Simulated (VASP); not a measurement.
A run of VASP 6.6.1:

File INCAR:

```
PREC = Accurate
ENCUT = 520
EDIFF = 1E-6
ISMEAR = 0
SIGMA = 0.02
LREAL = F
LASPH = T
NELM = 100
ALGO = Normal
ISIF = 2
LWAVE = F
LCHARG = T
GGA = PE
LELF = T
LVHAR = T
NBANDS = 19
```

File KPOINTS:

```
regular mesh
0
Gamma
  9 9 4
```

POSCAR

```
ZrSeS
1.0
    3.7417099738      0.0000000000      0.0000000000
   -1.8708549869      3.2404158909      0.0000000000
    0.0000000000      0.0000000000      6.7935830549
Zr Se S
1 1 1
Direct
    0.6666666667      0.3333333333      0.0123100711
    0.3333333333      0.6666666667      0.7711039382
    0.0000000000      0.0000000000      0.2165860107
```

Potentials or basis: VASP PAW PBE potentials, release 64 (Zr_sv, Se, S).

The run is started by

```bash
$ cat potpaw_PBE.64/Zr_sv/POTCAR potpaw_PBE.64/Se/POTCAR potpaw_PBE.64/S/POTCAR > POTCAR
$ mpirun -np 1 vasp_std > vasp.out
```

Hardware: 1 thread of AMD EPYC 9R45 (Zen 5), on a shared host.

Q: Estimate the wall time of this run.

A: Run time: 39 s on 1 thread of AMD EPYC 9R45 (Zen 5) (shared host), peak memory 0.2 GiB. Counts: scf iterations 15, k points 43.
